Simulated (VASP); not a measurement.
**A VASP study of MnSb (PBE + U): structure first, properties next**

What structure does MnSb take at this level, and what are its properties? The steps: magnetic order: ferromagnetic, magnetic order: antiferromagnetic within the cell, magnetic order: antiferromagnetic, q = (0, 0, 1/2), magnetic order: antiferromagnetic, q = (1/2, 1/2, 1/2), magnetic order: antiferromagnetic, q = (1/2, 1/2, 0), the orders side by side, relaxing cell and atoms (PBE + U), second relaxation, single point with fields (PBE + U), bands along the symmetry lines (PBE + U), density of states (PBE + U), volume scan with PBE + U, fit for PBE + U and independent-particle dielectric function (PBE + U). The start is a cell from a database of measured crystal structures.

Program: VASP 6.6.1. Level of theory: PBE, DFT+U (Mn d 4 eV), spin-polarised from a ferromagnetic start; plane waves and PAW (Mn_pv, Sb), in the first sound run; inputs show where later runs differ. Results are calculated unless marked as measured.

The database entry behind the starting cell differs from later determinations by our own check (a about 0.5 % long), so it need not match the best structure at ambient conditions.

**1. The structure**

Symmetry: P6_3/mmc, No. 194, hexagonal system. Conventional cell: a = 4.150 Å, b = 4.150 Å, c = 5.780 Å, α = 90.00°, β = 90.00°, γ = 120.00°. Nearest to Mn lie 6 Sb at 2.80 Å and 2 Mn at 2.89 Å. Sb has 6 Mn at 2.80 Å nearest. Farther neighbours are not listed.

Coordinates:

```xyz
4
Lattice="4.1500 0.0000 0.0000 -2.0750 3.5940 0.0000 0.0000 0.0000 5.7800" Properties=species:S:1:pos:R:3 pbc="T T T"
Mn    0.0000    0.0000    0.0000
Mn    0.0000    0.0000    2.8900
Sb    0.0000    2.3960    1.4450
Sb    2.0750    1.1980    4.3350
```

**2. Magnetic order: ferromagnetic**

The properties of a magnet depend on its order, so a few collinear patterns are compared first on the cell as listed, beginning with all moments parallel. PBE, the usual starting point, adds the gradient of the density. A Hubbard U penalises fractional filling of the localised shell, which semilocal functionals favour.

Input file INCAR:

```
SYSTEM = MnSb
PREC = Accurate
ENCUT = 400
EDIFF = 1E-06
NELM = 100
ISMEAR = 0
SIGMA = 0.05
LREAL = .FALSE.
ALGO = Normal
GGA = PE
NBANDS = 31
ISPIN = 2
MAGMOM = 4 4 0 0
LDAU = .TRUE.
LDAUTYPE = 2
LDAUL = 2 -1
LDAUU = 4 0
LDAUJ = 0 0
LDAUPRINT = 1
LASPH = .TRUE.
LMAXMIX = 4
LORBIT = 11
LWAVE = .FALSE.
LCHARG = .FALSE.
KPAR = 8
ISIF = 2
```

Input file POSCAR:

```
MnSb
1.0
    4.1500000000      0.0000000000      0.0000000000
   -2.0750000000      3.5940054257      0.0000000000
    0.0000000000      0.0000000000      5.7800000000
Mn Sb
2 2
Direct
    0.0000000000      0.0000000000      0.0000000000
    0.0000000000      0.0000000000      0.5000000000
    0.3333333333      0.6666666667      0.2500000000
    0.6666666667      0.3333333333      0.7500000000
```

Input file KPOINTS:

```
Automatic mesh
0
Gamma
6 6 4
0 0 0
```

Potentials, in the order of the species: Mn_pv and Sb (PBE family, release 64).

Launch:

```
$ mpirun -np 8 vasp_std
```

The program printed:

```text
[banner, memory and clock lines left out]
running    8 mpi-ranks, on    1 nodes
 distrk:  each k-point on    1 cores,    8 groups
 distr:  one band on    1 cores,    1 groups

 POSCAR found type information on POSCAR MnSb
 POSCAR found :  2 types and       4 ions
|                                                                             |
|           W    W    AA    RRRRR   N    N  II  N    N   GGGG   !!!           |
|           W    W   A  A   R    R  NN   N  II  NN   N  G    G  !!!           |
|           W    W  A    A  R    R  N N  N  II  N N  N  G       !!!           |
|           W WW W  AAAAAA  RRRRR   N  N N  II  N  N N  G  GGG   !            |
|           WW  WW  A    A  R   R   N   NN  II  N   NN  G    G                |
|           W    W  A    A  R    R  N    N  II  N    N   GGGG   !!!           |
|                                                                             |
|     For optimal performance we recommend to set                             |
|       NCORE = 2 up to number-of-cores-per-socket                            |
|     NCORE specifies how many cores store one orbital (NPAR=cpu/NCORE).      |
|     This setting can greatly improve the performance of VASP for DFT.       |
|     The default, NCORE=1 might be grossly inefficient on modern             |
|     multi-core architectures or massively parallel machines. Do your        |
|     Unfortunately you need to use the default for GW and RPA                |
|     calculations (for HF NCORE is supported but not extensively tested      |
|     yet).                                                                   |
|                                                                             |

 LDA part: xc-table for (Slater+PW92), standard interpolation
 POSCAR, INCAR and KPOINTS ok, starting setup
 FFT: planning ... GRIDC
 FFT: planning ... GRID_SOFT
 FFT: planning ... GRID
 WAVECAR not read
 entering main loop
       N       E                     dE             d eps       ncg     rms          rms(c)
DAV:   1     0.282461164023E+03    0.28246E+03   -0.16647E+04  2964   0.965E+02
DAV:   2    -0.775570291117E+01   -0.29022E+03   -0.27838E+03  2828   0.299E+02
DAV:   3    -0.211934803665E+02   -0.13438E+02   -0.13259E+02  3141   0.750E+01
DAV:   4    -0.214022307419E+02   -0.20875E+00   -0.20863E+00  2772   0.943E+00
DAV:   5    -0.214076980814E+02   -0.54673E-02   -0.54673E-02  3090   0.161E+00    0.132E+01
DAV:   6    -0.223059226764E+02   -0.89822E+00   -0.16322E+01  2814   0.420E+01    0.174E+01
DAV:   7    -0.221906111636E+02    0.11531E+00   -0.25351E+00  2751   0.166E+01    0.698E+00
DAV:   8    -0.222056091987E+02   -0.14998E-01   -0.25011E-01  3040   0.430E+00    0.396E+00
DAV:   9    -0.221963762289E+02    0.92330E-02   -0.59757E-02  2818   0.191E+00    0.136E+00
DAV:  10    -0.222077111835E+02   -0.11335E-01   -0.14736E-02  2958   0.115E+00    0.368E-01
DAV:  11    -0.222086919113E+02   -0.98073E-03   -0.31280E-03  2974   0.376E-01    0.156E-01
DAV:  12    -0.222088074032E+02   -0.11549E-03   -0.47558E-04  2800   0.190E-01    0.946E-02
DAV:  13    -0.222088799109E+02   -0.72508E-04   -0.83618E-05  2973   0.736E-02    0.292E-02
DAV:  14    -0.222088872631E+02   -0.73522E-05   -0.15841E-05  2835   0.275E-02    0.158E-02
DAV:  15    -0.222088881602E+02   -0.89708E-06   -0.11052E-06  1931   0.769E-03
   1 F= -.22208888E+02 E0= -.22207682E+02  d E =-.241217E-02  mag=     8.1112
```

The job ended after 8.6 s (8 MPI ranks of Intel Xeon 6975P-C (Granite Rapids), shared host; peak memory 1.9 GiB; 62 s of CPU time).

The logs omit lines about the potential files and the build; timing stands in the text.

OUTCAR, selected parts (step 2):

```text
ion  position               nearest neighbor table
   1  0.000  0.000  0.000-   3 2.80   4 2.80   3 2.80   4 2.80   4 2.80   3 2.80   2 2.89   2 2.89

  LATTYP: Found a hexagonal cell.
 ALAT       =     4.1500000000
 C/A-ratio  =     1.3927710843

 Subroutine GETGRP returns: Found 24 space group operations
 (whereof 12 operations were pure point group operations)

The static configuration has the point symmetry D_3d.
 The point group associated with its full space group is D_6h.

 Found     21 irreducible k-points:

   k-points           NKPTS =     21   k-points in BZ     NKDIM =     21   number of bands    NBANDS=     31

   dimension x,y,z NGX =    28 NGY =   28 NGZ =   40
   dimension x,y,z NGXF=    56 NGYF=   56 NGZF=   80

   ENCUT  =  400.0 eV  29.40 Ry    5.42 a.u.   6.77  6.77  9.43*2*pi/ulx,y,z

   NELECT =      36.0000    total number of electrons

 k-points in reciprocal lattice and weights: Automatic mesh
   0.00000000  0.00000000  0.00000000       0.007
   0.16666667  0.00000000  0.00000000       0.042
   0.33333333  0.00000000  0.00000000       0.042
   0.50000000  0.00000000  0.00000000       0.021
   0.16666667  0.16666667  0.00000000       0.042
   0.33333333  0.16666667  0.00000000       0.083
   0.33333333  0.33333333  0.00000000       0.014
   0.00000000  0.00000000  0.25000000       0.014
   0.16666667  0.00000000  0.25000000       0.083
[...]
0.33333333  0.16666667  0.50000000       0.083
   0.33333333  0.33333333  0.50000000       0.014

atom =   1  type =  1  l = 2

 onsite density matrix

spin component  1

  0.9101  0.0000 -0.0000  0.0108 -0.0000
  0.0000  0.9075 -0.0000  0.0000  0.0108
 -0.0000 -0.0000  0.9112  0.0000 -0.0000
  0.0108  0.0000  0.0000  0.9075  0.0000
 -0.0000  0.0108 -0.0000  0.0000  0.9101

spin component  2

  0.0731 -0.0000  0.0000 -0.0611 -0.0000
 -0.0000  0.1039  0.0000 -0.0000 -0.0611
  0.0000  0.0000  0.0567 -0.0000 -0.0000
 -0.0611 -0.0000 -0.0000  0.1039 -0.0000
 -0.0000 -0.0611 -0.0000 -0.0000  0.0731

 occupancies and eigenvectors

  o =  0.0255  v =  0.0000  0.0000  0.0000  0.0000  0.0000  0.0000 -0.6146 -0.0000  0.0000 -0.7889      0.0000  0.0000  0.0000  0.0000  0.0000  0.0000  0.0000  0.0000  0.0000  0.0000
  o =  0.0255  v =  0.0000  0.0000  0.0000  0.0000  0.0000 -0.7889  0.0000  0.0000 -0.6146 -0.0000      0.0000  0.0000  0.0000  0.0000  0.0000  0.0000  0.0000  0.0000  0.0000  0.0000
  o =  0.0567  v =  0.0000  0.0000  0.0000  0.0000  0.0000  0.0000 -0.0000  1.0000  0.0000 -0.0000      0.0000  0.0000  0.0000  0.0000  0.0000  0.0000  0.0000  0.0000  0.0000  0.0000
  o =  0.1514  v =  0.0000  0.0000  0.0000  0.0000  0.0000  0.0000 -0.7889 -0.0000 -0.0000  0.6146      0.0000  0.0000  0.0000  0.0000  0.0000  0.0000  0.0000  0.0000  0.0000  0.0000
  o =  0.1514  v =  0.0000  0.0000  0.0000  0.0000  0.0000  0.6146  0.0000  0.0000 -0.7889 -0.0000      0.0000  0.0000  0.0000  0.0000  0.0000  0.0000  0.0000  0.0000  0.0000  0.0000
  o =  0.8979  v =  0.0000 -0.7472  0.0000  0.0000  0.6646  0.0000  0.0000  0.0000  0.0000  0.0000      0.0000  0.0000  0.0000  0.0000  0.0000  0.0000  0.0000  0.0000  0.0000  0.0000
  o =  0.8979  v = -0.6646  0.0000 -0.0000  0.7472 -0.0000  0.0000  0.0000  0.0000  0.0000  0.0000      0.0000  0.0000  0.0000  0.0000  0.0000  0.0000  0.0000  0.0000  0.0000  0.0000
  o =  0.9112  v =  0.0000 -0.0000 -1.0000 -0.0000 -0.0000  0.0000  0.0000  0.0000  0.0000  0.0000      0.0000  0.0000  0.0000  0.0000  0.0000  0.0000  0.0000  0.0000  0.0000  0.0000
  o =  0.9197  v =  0.0000 -0.6646  0.0000  0.0000 -0.7472  0.0000  0.0000  0.0000  0.0000  0.0000      0.0000  0.0000  0.0000  0.0000  0.0000  0.0000  0.0000  0.0000  0.0000  0.0000
  o =  0.9197  v = -0.7472 -0.0000  0.0000 -0.6646  0.0000  0.0000  0.0000  0.0000  0.0000  0.0000      0.0000  0.0000  0.0000  0.0000  0.0000  0.0000  0.0000  0.0000  0.0000  0.0000

atom =   2  type =  1  l = 2

 onsite density matrix

spin component  1

  0.9101  0.0000  0.0000 -0.0108  0.0000
  0.0000  0.9075  0.0000  0.0000 -0.0108
  0.0000  0.0000  0.9112  0.0000 -0.0000
 -0.0108  0.0000  0.0000  0.9075  0.0000
  0.0000 -0.0108 -0.0000  0.0000  0.9101

spin component  2

  0.0731 -0.0000 -0.0000  0.0611  0.0000
 -0.0000  0.1039 -0.0000 -0.0000  0.0611
 -0.0000 -0.0000  0.0567  0.0000 -0.0000
  0.0611 -0.0000  0.0000  0.1039 -0.0000
  0.0000  0.0611 -0.0000 -0.0000  0.0731

 occupancies and eigenvectors

  o =  0.0255  v =  0.0000  0.0000  0.0000  0.0000  0.0000  0.0003  0.6146 -0.0000 -0.0002 -0.7889      0.0000  0.0000  0.0000  0.0000  0.0000  0.0000  0.0000  0.0000  0.0000  0.0000
  o =  0.0255  v =  0.0000  0.0000  0.0000  0.0000  0.0000  0.7889 -0.0002  0.0000 -0.6146  0.0003      0.0000  0.0000  0.0000  0.0000  0.0000  0.0000  0.0000  0.0000  0.0000  0.0000
  o =  0.0567  v =  0.0000  0.0000  0.0000  0.0000  0.0000 -0.0000  0.0000  1.0000  0.0000 -0.0000      0.0000  0.0000  0.0000  0.0000  0.0000  0.0000  0.0000  0.0000  0.0000  0.0000
  o =  0.1514  v =  0.0000  0.0000  0.0000  0.0000  0.0000  0.0000 -0.7889  0.0000  0.0000 -0.6146      0.0000  0.0000  0.0000  0.0000  0.0000  0.0000  0.0000  0.0000  0.0000  0.0000
  o =  0.1514  v =  0.0000  0.0000  0.0000  0.0000  0.0000 -0.6146 -0.0000  0.0000 -0.7889 -0.0000      0.0000  0.0000  0.0000  0.0000  0.0000  0.0000  0.0000  0.0000  0.0000  0.0000
  o =  0.8979  v =  0.0000  0.7472  0.0000  0.0000  0.6646  0.0000  0.0000  0.0000  0.0000  0.0000      0.0000  0.0000  0.0000  0.0000  0.0000  0.0000  0.0000  0.0000  0.0000  0.0000
  o =  0.8979  v = -0.6646  0.0000  0.0000 -0.7472  0.0000  0.0000  0.0000  0.0000  0.0000  0.0000      0.0000  0.0000  0.0000  0.0000  0.0000  0.0000  0.0000  0.0000  0.0000  0.0000
  o =  0.9112  v =  0.0000  0.0000 -1.0000 -0.0000 -0.0000  0.0000  0.0000  0.0000  0.0000  0.0000      0.0000  0.0000  0.0000  0.0000  0.0000  0.0000  0.0000  0.0000  0.0000  0.0000
  o =  0.9197  v =  0.0000  0.6646  0.0000  0.0000 -0.7472  0.0000  0.0000  0.0000  0.0000  0.0000      0.0000  0.0000  0.0000  0.0000  0.0000  0.0000  0.0000  0.0000  0.0000  0.0000
  o =  0.9197  v = -0.7472 -0.0000 -0.0000  0.6646 -0.0000  0.0000  0.0000  0.0000  0.0000  0.0000      0.0000  0.0000  0.0000  0.0000  0.0000  0.0000  0.0000  0.0000  0.0000  0.0000

 average (electrostatic) potential at core
       1 -67.4270       2 -67.4270       3 -84.5363       4 -84.5363

 E-fermi :   7.7923

 spin component 1
 k-point     1 :       0.0000    0.0000    0.0000
  band No.  band energies     occupation
    ...
     15       3.0803      1.00000
     16       3.0803      1.00000
     17       3.5812      1.00000
     18       3.5812      1.00000
     19       5.0964      1.00000
     20       8.2440      0.00000
     21       8.2440      0.00000
     22       9.3962      0.00000
     23       9.3962      0.00000
     24      10.5345      0.00000
    ...

 k-point     2 :       0.1667    0.0000    0.0000
  band No.  band energies     occupation
    ...
     17       3.5497      1.00000
     18       3.5802      1.00000
     19       5.0791      1.00000
     20       6.1511      1.00000
     21       7.2353      1.00000
     22       8.2160      0.00000
     23      10.0057      0.00000
     24      10.1658      0.00000
     25      11.8266      0.00000
     26      12.5890      0.00000
    ...

 k-point     3 :       0.3333    0.0000    0.0000
  band No.  band energies     occupation
    ...
     18       3.5783      1.00000
     19       4.2550      1.00000
     20       5.0391      1.00000
     21       6.0580      1.00000
     22       6.5435      1.00000
     23       8.5947      0.00000
     24      10.2809      0.00000
     25      11.0431      0.00000
     26      12.2948      0.00000
     27      12.4386      0.00000
    ...

 k-point     4 :       0.5000    0.0000    0.0000
  band No.  band energies     occupation
    ...
     19       4.5797      1.00000
     20       4.9908      1.00000
     21       5.2753      1.00000
     22       5.5457      1.00000
     23       7.5226      1.00000
     24      10.3103      0.00000
     25      10.7402      0.00000
     26      11.9354      0.00000
     27      12.3987      0.00000
     28      12.4574      0.00000
    ...

 k-point     5 :       0.1667    0.1667    0.0000
  band No.  band energies     occupation
    ...
     17       3.5160      1.00000
     18       3.5765      1.00000
     19       4.6697      1.00000
     20       5.0885      1.00000
     21       5.5154      1.00000
     22       8.5090      0.00000
     23       8.6168      0.00000
     24       9.2708      0.00000
     25      11.2766      0.00000
     26      12.5184      0.00000
    ...

 k-point     6 :       0.3333    0.1667    0.0000
  band No.  band energies     occupation
    ...
     19       3.9686      1.00000
     20       4.8699      1.00000
     21       5.3249      1.00000
     22       6.7743      1.00000
     23       7.7309      0.95878
     24       8.5547      0.00000
     25      10.2976      0.00000
     26      12.0621      0.00000
     27      14.0812      0.00000
     28      15.0507      0.00000
    ...

  Total        3.6092658      3.6092658      4.6048401      0.0000000      0.0000000     -0.0000000
  in kB       67.0771787     67.0771787     85.5796430      0.0000000      0.0000000     -0.0000000
  external PRESSURE =      73.2446668 kB  Pullay stress =       0.0000000 kB

  energy-cutoff  :      400.00
  volume of cell :       86.21
      direct lattice vectors                 reciprocal lattice vectors
     4.150000000  0.000000000  0.000000000     0.240963855  0.139120547  0.000000000
    -2.075000000  3.594005426  0.000000000     0.000000000  0.278241094  0.000000000
     0.000000000  0.000000000  5.780000000     0.000000000  0.000000000  0.173010381

 POSITION                                       TOTAL-FORCE (eV/Angst)
 -----------------------------------------------------------------------------------
      0.00000      0.00000      0.00000         0.000000      0.000000      0.000000
      0.00000      0.00000      2.89000         0.000000      0.000000      0.000000
     -0.00000      2.39600      1.44500        -0.000000      0.000000      0.000000
      2.07500      1.19800      4.33500         0.000000     -0.000000     -0.000000
 -----------------------------------------------------------------------------------
    total drift:                               -0.000000      0.000000     -0.000000

  FREE ENERGIE OF THE ION-ELECTRON SYSTEM (eV)
  ---------------------------------------------------
  free  energy   TOTEN  =       -22.2088881602 eV

  energy  without entropy=      -22.2064759903  energy(sigma->0) =      -22.20768208

 total charge
# of ion       s       p       d       tot
------------------------------------------
    1        0.288   6.236   4.937  11.461
    2        0.288   6.236   4.937  11.461
    3        1.151   1.325   0.034   2.510
    4        1.151   1.325   0.034   2.510
--------------------------------------------------
tot          2.879  15.122   9.942  27.943

 magnetization (x)
# of ion       s       p       d       tot
------------------------------------------
    1        0.046   0.034   4.127   4.207
    2        0.046   0.034   4.127   4.207
    3        0.016  -0.210   0.005  -0.189
    4        0.016  -0.210   0.005  -0.189
--------------------------------------------------
tot          0.124  -0.353   8.265   8.035

[... 6 further parts left out ...]
```

The k-mesh is coarse for a metal. A U on the itinerant d states of such a compound is hard to justify; it moves the bands at the Fermi level and favours large moments. At this level the cell is under a pressure of 7.3 GPa, so at these settings it is away from equilibrium.

Numbers from this step:

* SCF cycles: 15
* electrons: 36
* bands: 31
* irreducible k-points: 21
* symmetry operations: 24
* free energy (TOTEN): -22.21 eV
* energy at zero smearing: -22.21 eV
* Fermi energy: 7.792 eV
* pressure: 7.324 GPa
* moment of the cell, from the last line of the log: 8.111 μB
* metallic: yes

Spin moment in the PAW sphere by atom:

```tsv
atom	spin moment in the PAW sphere (μB)
Mn1	4.21
Mn2	4.21
Sb3	-0.19
Sb4	-0.19
```

The run ends ferromagnetic with a largest moment of 4.21 μB, and the mesh shows no gap.

(Continued in part 2 of 13.)

[Lines on the potential files, build, host, timing and source positions are cut from VASP's logs without a mark.]

[Logs are printed without paths, hosts, clocks, repeated set-up lines and the standing remarks that a program may print on its own settings, such as how far it seeks lower states.]

[Hosts, paths, dates, database ids (printed as entryN), source tags and the programs' standing remarks are cut or masked in the printed files.]

[A measured line is paired with the nearest computed mode of its activity, which favours agreement.]

[In band tables of VASP the shares of atoms and orbitals are scaled to a sum of 1 inside the atoms' spheres.]
